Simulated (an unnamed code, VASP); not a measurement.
# Ti (Titanium): VASP beside the unnamed code, part 2 of 2

One calculation is typed for both programs; each brings its own data sets. How far apart do they land? The cell is taken from a series of runs on this material, whose earlier steps may have relaxed, scaled, displaced or heated it; both programs get it as it stands.

VASP 6.6.1 and the unnamed code.

So far: The starting structure; VASP: zone-centre phonons, LDA.

**3. The unnamed code: zone-centre phonons, LDA**

Level of this step: the unnamed code beside VASP: Kohn-Sham DFT, plane waves, LDA (unnamed code).

The unnamed code runs on its PAW soft_1 files.

The same cell, functional (in two slightly different forms), mesh and smearing now go to the unnamed code, which takes its cutoff from its data sets.

The input, input.yaml:

```yaml
crystal:
  lattice:
    - [2.9022380005, 0.0, 0.0]
    - [-1.4511190002, 2.5134118362, 0.0]
    - [0.0, 0.0, 4.3526342164]
  atoms:
    - { symbol: Ti, position: [0.3333331771, 0.6666668229, 0.25] }
    - { symbol: Ti, position: [0.6666668229, 0.3333331771, 0.75] }
kpoints:
  mp_grid: { grid: [18, 18, 12] }
hamiltonian:
  xc: lda
  pseudopotentials: { kind: paw, paw: { folder: soft_1 }, xc_functional: pbe }
scf:
  occupations: { method: methfessel_paxton, width: 0.2 }
output:
  eigenvalues: true
phonons:
  method: dfpt
```

On the command line:

```sh
> dft run input.yaml --threads 4 --pin off --max-ram 10240MiB --backend cpu --events-out ev --progress --plain --runs-dir out
```

Numbers of over 12 decimals in the logs are rounded to 6 here.

The program printed:

```text
Warning: the atoms were moved onto the symmetric positions of the space group found under crystal.symmetry.tolerance 1.0e-5 (fractional; no operation is sought that the atoms, as they stand in a round, miss by more than twice it, and no atom is moved by as much as it), and the run uses the moved positions. Before a round's move an operation carried an atom to 1.36e-6 Å from where it should land, the largest such dist [...]
zone centre: on kpoints.mp_grid the ground state, and the responses unless they are solved on pairs of k-points, stand on 637 of the mesh's 3888 k-points, reduced under 4 symmetry operations, with k and −k counted as one. Each operation leaves every solved displacement unchanged or reverses it
Engine: dft, x86_64-unknown-linux-gnu
Pseudopotentials: kind: paw
Pseudopotential: Ti, paw, valence charge 12, recommended cutoff 420 eV (normal), soft_1/Ti.paw
Functional definition: SPW92
  exchange = slater_x
  correlation = pw_c
Crystal: 2 atoms, lattice volume = 31.750 Å³
Basis set: ecut = 420 eV, 627 PW (Γ), exchange–correlation on 40×40×60 points (8 copies of the dense FFT grid, shifted against one another)
Bands: 16, of which v1, the nominal top of the filled ones, is band 12 counted from 1 (11 counted from 0)
Symmetry: 24 space group operations
k-points: 637 of 3888 (irreducible under 4 space group operations, time reversal used)
Non-local potential: Ti, projectors of the file, l = 0: 3, l = 1: 2, l = 2: 3, l = 3: 1
PAW form: soft (Blöchl's): semilocal exchange-correlation on the pseudo side does not see the compensation charge
PAW frozen core: Ti, regenerated for the run's functional, and the local potential with it (the file was generated under x = pbe(κ = 0.804, μ = 0.219515), c = pbe(β = 0.066725))
PAW one-centre angular grid: Ti, 590 points (default); XC on 64 Gauss nodes
Initial density: superposition of atomic densities (chi_scale 0.1, normalization cell)
Initial wavefunctions: pseudopotential atomic-orbital guess
Functional: x = slater, c = lda
SCF iter   1: F=—  HF=-4900.995682 eV  |F-HF|=—  |Δ(HF+E_count)|=         —  Δρ=6.10e-2  dr2=1.17e0  ethr=3.10e-3  ⟨swp⟩=4.4  Hψ=90630  notcnv=0
automatic band count: the SCF goes on with 20 bands, as 16 were too few: they end inside the smearing window of the response
preconditioner: auto → none  [metal: Δε(μ)=0.011 eV  Ē_g=4.867 eV  σ=0.200 eV  W_gap=0.05  n_scr=8 (ndim 8)  ℏωp=18.6 eV  f_vac=0.000  D(μ)=1.56/eV (n_scr^D=22)  sad-step TF]
SCF iter   2: F=—  HF=-4900.720910 eV  |F-HF|=—  |Δ(HF+E_count)|=   2.75e-1  S|Δr|=    0.00e0  Δρ=3.43e-2  dr2=3.90e-1  ethr=3.10e-3  ⟨swp⟩=2.0  Hψ=21457  notcnv=0  defer=843
SCF iter   3: F=—  HF=-4900.590431 eV  |F-HF|=—  |Δ(HF+E_count)|=   1.30e-1  S|Δr|=    0.00e0  Δρ=1.24e-3  dr2=2.98e-4  ethr=1.62e-3  ⟨swp⟩=2.8  Hψ=21968  notcnv=0  defer=843
SCF iter   4: F=—  HF=-4900.590473 eV  |F-HF|=—  |Δ(HF+E_count)|=   4.24e-5  S|Δr|=    0.00e0  Δρ=9.21e-5  dr2=1.24e-6  ethr=1.24e-6  ⟨swp⟩=2.6  Hψ=21550  notcnv=0  defer=815
SCF iter   5: F=—  HF=-4900.590478 eV  |F-HF|=—  |Δ(HF+E_count)|=   4.71e-6  S|Δr|=    0.00e0  Δρ=4.15e-5  dr2=4.07e-7  ethr=5.18e-9  ⟨swp⟩=2.0  Hψ=20353  notcnv=0  defer=815
SCF iter   6: F=—  HF=-4900.590478 eV  |F-HF|=—  |Δ(HF+E_count)|=   1.13e-7  S|Δr|=    0.00e0  Δρ=4.85e-6  dr2=3.69e-9  ethr=1.70e-9  ⟨swp⟩=3.0  Hψ=20758  notcnv=0  defer=815
SCF iter   7: F=—  HF=-4900.590478 eV  |F-HF|=—  |Δ(HF+E_count)|=   1.80e-9  S|Δr|=    0.00e0  Δρ=8.64e-7  dr2=1.44e-10  ethr=1.54e-11  ⟨swp⟩=2.5  Hψ=19451  notcnv=0  defer=815
SCF iter   8: F=-4900.590478 eV  HF=-4900.590478 eV  |F-HF|=1.82e-12  |Δ(HF+E_count)|=  7.09e-11  S|Δr|=    0.00e0  Δρ=9.90e-8  dr2=2.04e-12  ethr=1.00e-12  ⟨swp⟩=8.8  Hψ=49676  notcnv=0
SCF 1 converged in 8 iterations: F = -4900.590478 eV  dr2 = 2.04e-12
  greatest PAW one-centre occupation: 0.998 electrons in one spin orbital (limit 2), on the Ti atom at site 1 (counted from 0), in its partial waves of l = 0
DFPT response loops at Γ: preconditioner auto → Kerker (q_TF=auto, 2.604 Å⁻¹) (partly filled bands, converged f_vac=0.000); β = 1.00, the filter's whole step (`scf.mixing.beta` (0.50) is not read by the response loops under this deck's `scf.mixing.preconditioner`; to damp them name `kerker` or `kerker_dos`, under which they read `scf.mixing.beta`, and type it under 1.00, their step now; both keys bind the ground state too); Broyden in place of MSR1
SCF converged after 8 iterations
Stability not checked: this state was not tested for a lower state beside it, because cold or Methfessel-Paxton smearing, or corrected tetrahedra, fill the levels in a way that the test cannot read (fill_not_monotonic; see scf.lower_state_search)
Free energy (F): -4900.590478 eV
Harris-Foulkes:  -4900.590478 eV  (|F-HF|=1.82e-12)
Internal energy: -4900.594638 eV  (E = F + TS)
E sigma→0 (E₀):  -4900.591518 eV
Entropy (-TS):   0.004160 eV (2.080 meV/atom)
Fermi energy:    14.452533 eV
--- Per-component energies (eV) ---
  E_band       = -282.532695
  E_kinetic    = 566.702109
  E_local      = -1658.731011  (includes V_loc(G=0)·N_el)
  E_nonlocal   = 130.427491
  E_hartree    = 661.158924
  E_xc         = -231.549381
  E_vxc        = -291.773017  (∫ρ·V_xc dr)
  E_paw        = -1988.676226  (= ΣΔE_a)
  E_vpaw       = -351.476003  (= ΣTr[D̂ρ^β])
  E_aug_tail   = -0.000159  (compensation charges beyond the density's cutoff)
  E_ewald      = -2380.578284
  E_core_change = 0.651901  (= ΣΔE_core)
  E_smearing   = 0.004160  (= −TS)
  E_closure    = 0.000000  (closes the sum)
  Σ components = -4900.590478   (vs F -4900.590478, Δ=0.00e0)
--- Band table (eV; the first three rows and the last of 637) ---
  k-point 0: bands = [... 8 lower, 8.1519, 11.5216, 15.1362, 15.1362, 15.7432, 15.8168, 15.8168, 15.8742, ... 4 higher]
  k-point 1: bands = [... 8 lower, 8.2210, 11.5166, 15.0695, 15.0695, 15.7014, 15.7632, 15.7632, 15.9876, ... 4 higher]
  k-point 2: bands = [... 8 lower, 8.4248, 11.4859, 14.9498, 14.9498, 15.5804, 15.6009, 15.6214, 15.6214, ... 4 higher]
  k-point 636: bands = [... 8 lower, 12.2907, 12.2907, 13.8525, 13.8525, 14.3302, 14.3302, 16.0825, 16.0825, ... 4 higher]
--- Phonons (Γ-DFPT): 2 representative perturbations + reference, on 637 of 3888 k-points (Σ response iterations 6) ---
  k mesh reduced under 4 symmetry operations, with k and −k counted as one. Each operation leaves every solved displacement unchanged or reverses it
  ASR residual: 3.323e-5 → 0.000e0 eV/Å²; symmetrization residual: 5.395e-10 eV/Å²
  ASR residual per site (eV/Å²): 3.32e-5 3.32e-5
  Γ frequencies (cm⁻¹): 0.00 0.00 0.00 117.17 117.17 259.40
  non-analytic LO–TO correction: not included (Born effective charges unavailable; polar crystals: no LO–TO splitting at Γ)
```

Wall time 56 s (4 threads of Intel Xeon at 2.50GHz (Skylake/Cascade Lake), shared host); peak memory 1.4 GiB.

**4. Comparison**

Known differences besides the potentials themselves: the cutoff is 420 eV in the unnamed code and 500 eV in VASP; VASP's log shows a relativistic correction to its local exchange, the unnamed code's none. Total energies have different zeros and are not compared.

Compared:

```tsv
quantity	unnamed code	VASP	difference
optical mode 1 to 2 (cm⁻¹)	117.2	116.4	+0.62 %
optical mode 3 (cm⁻¹)	259.4	259.5	-0.03 %
```

Modes are paired by rising frequency, not by their patterns, so a pair may set unlike modes beside each other; they are those without the splitting of longitudinal modes.

**5. Outcome**

```
r.m.s. difference of the optical zone-centre modes, each program's sorted by frequency (zone-centre phonons, LDA) : 0.60 cm⁻¹
difference in optical mode 1 to 2 (zone-centre phonons, LDA)                                                      : +0.6 %
```

**Reading.** The r.m.s. difference of the optical zone-centre modes, each program's sorted by frequency is 0.60 cm⁻¹ (zone-centre phonons, LDA). Among the rows given in per cent, the largest difference of the zone-centre phonons, LDA pair is in optical mode 1 to 2, +0.6 %. How closely two codes agree says nothing of how well the functional describes the real material.

[Lines on the potential files, build, host, timing and source positions are cut from VASP's logs without a mark.]

[Logs are printed without paths, hosts, clocks, repeated set-up lines and the standing remarks that a program may print on its own settings, such as how far it seeks lower states.]

[Hosts, paths, dates, database ids (printed as entryN), source tags and the programs' standing remarks are cut or masked in the printed files.]

[VASP runs that did not converge can be left out without a line of their own.]
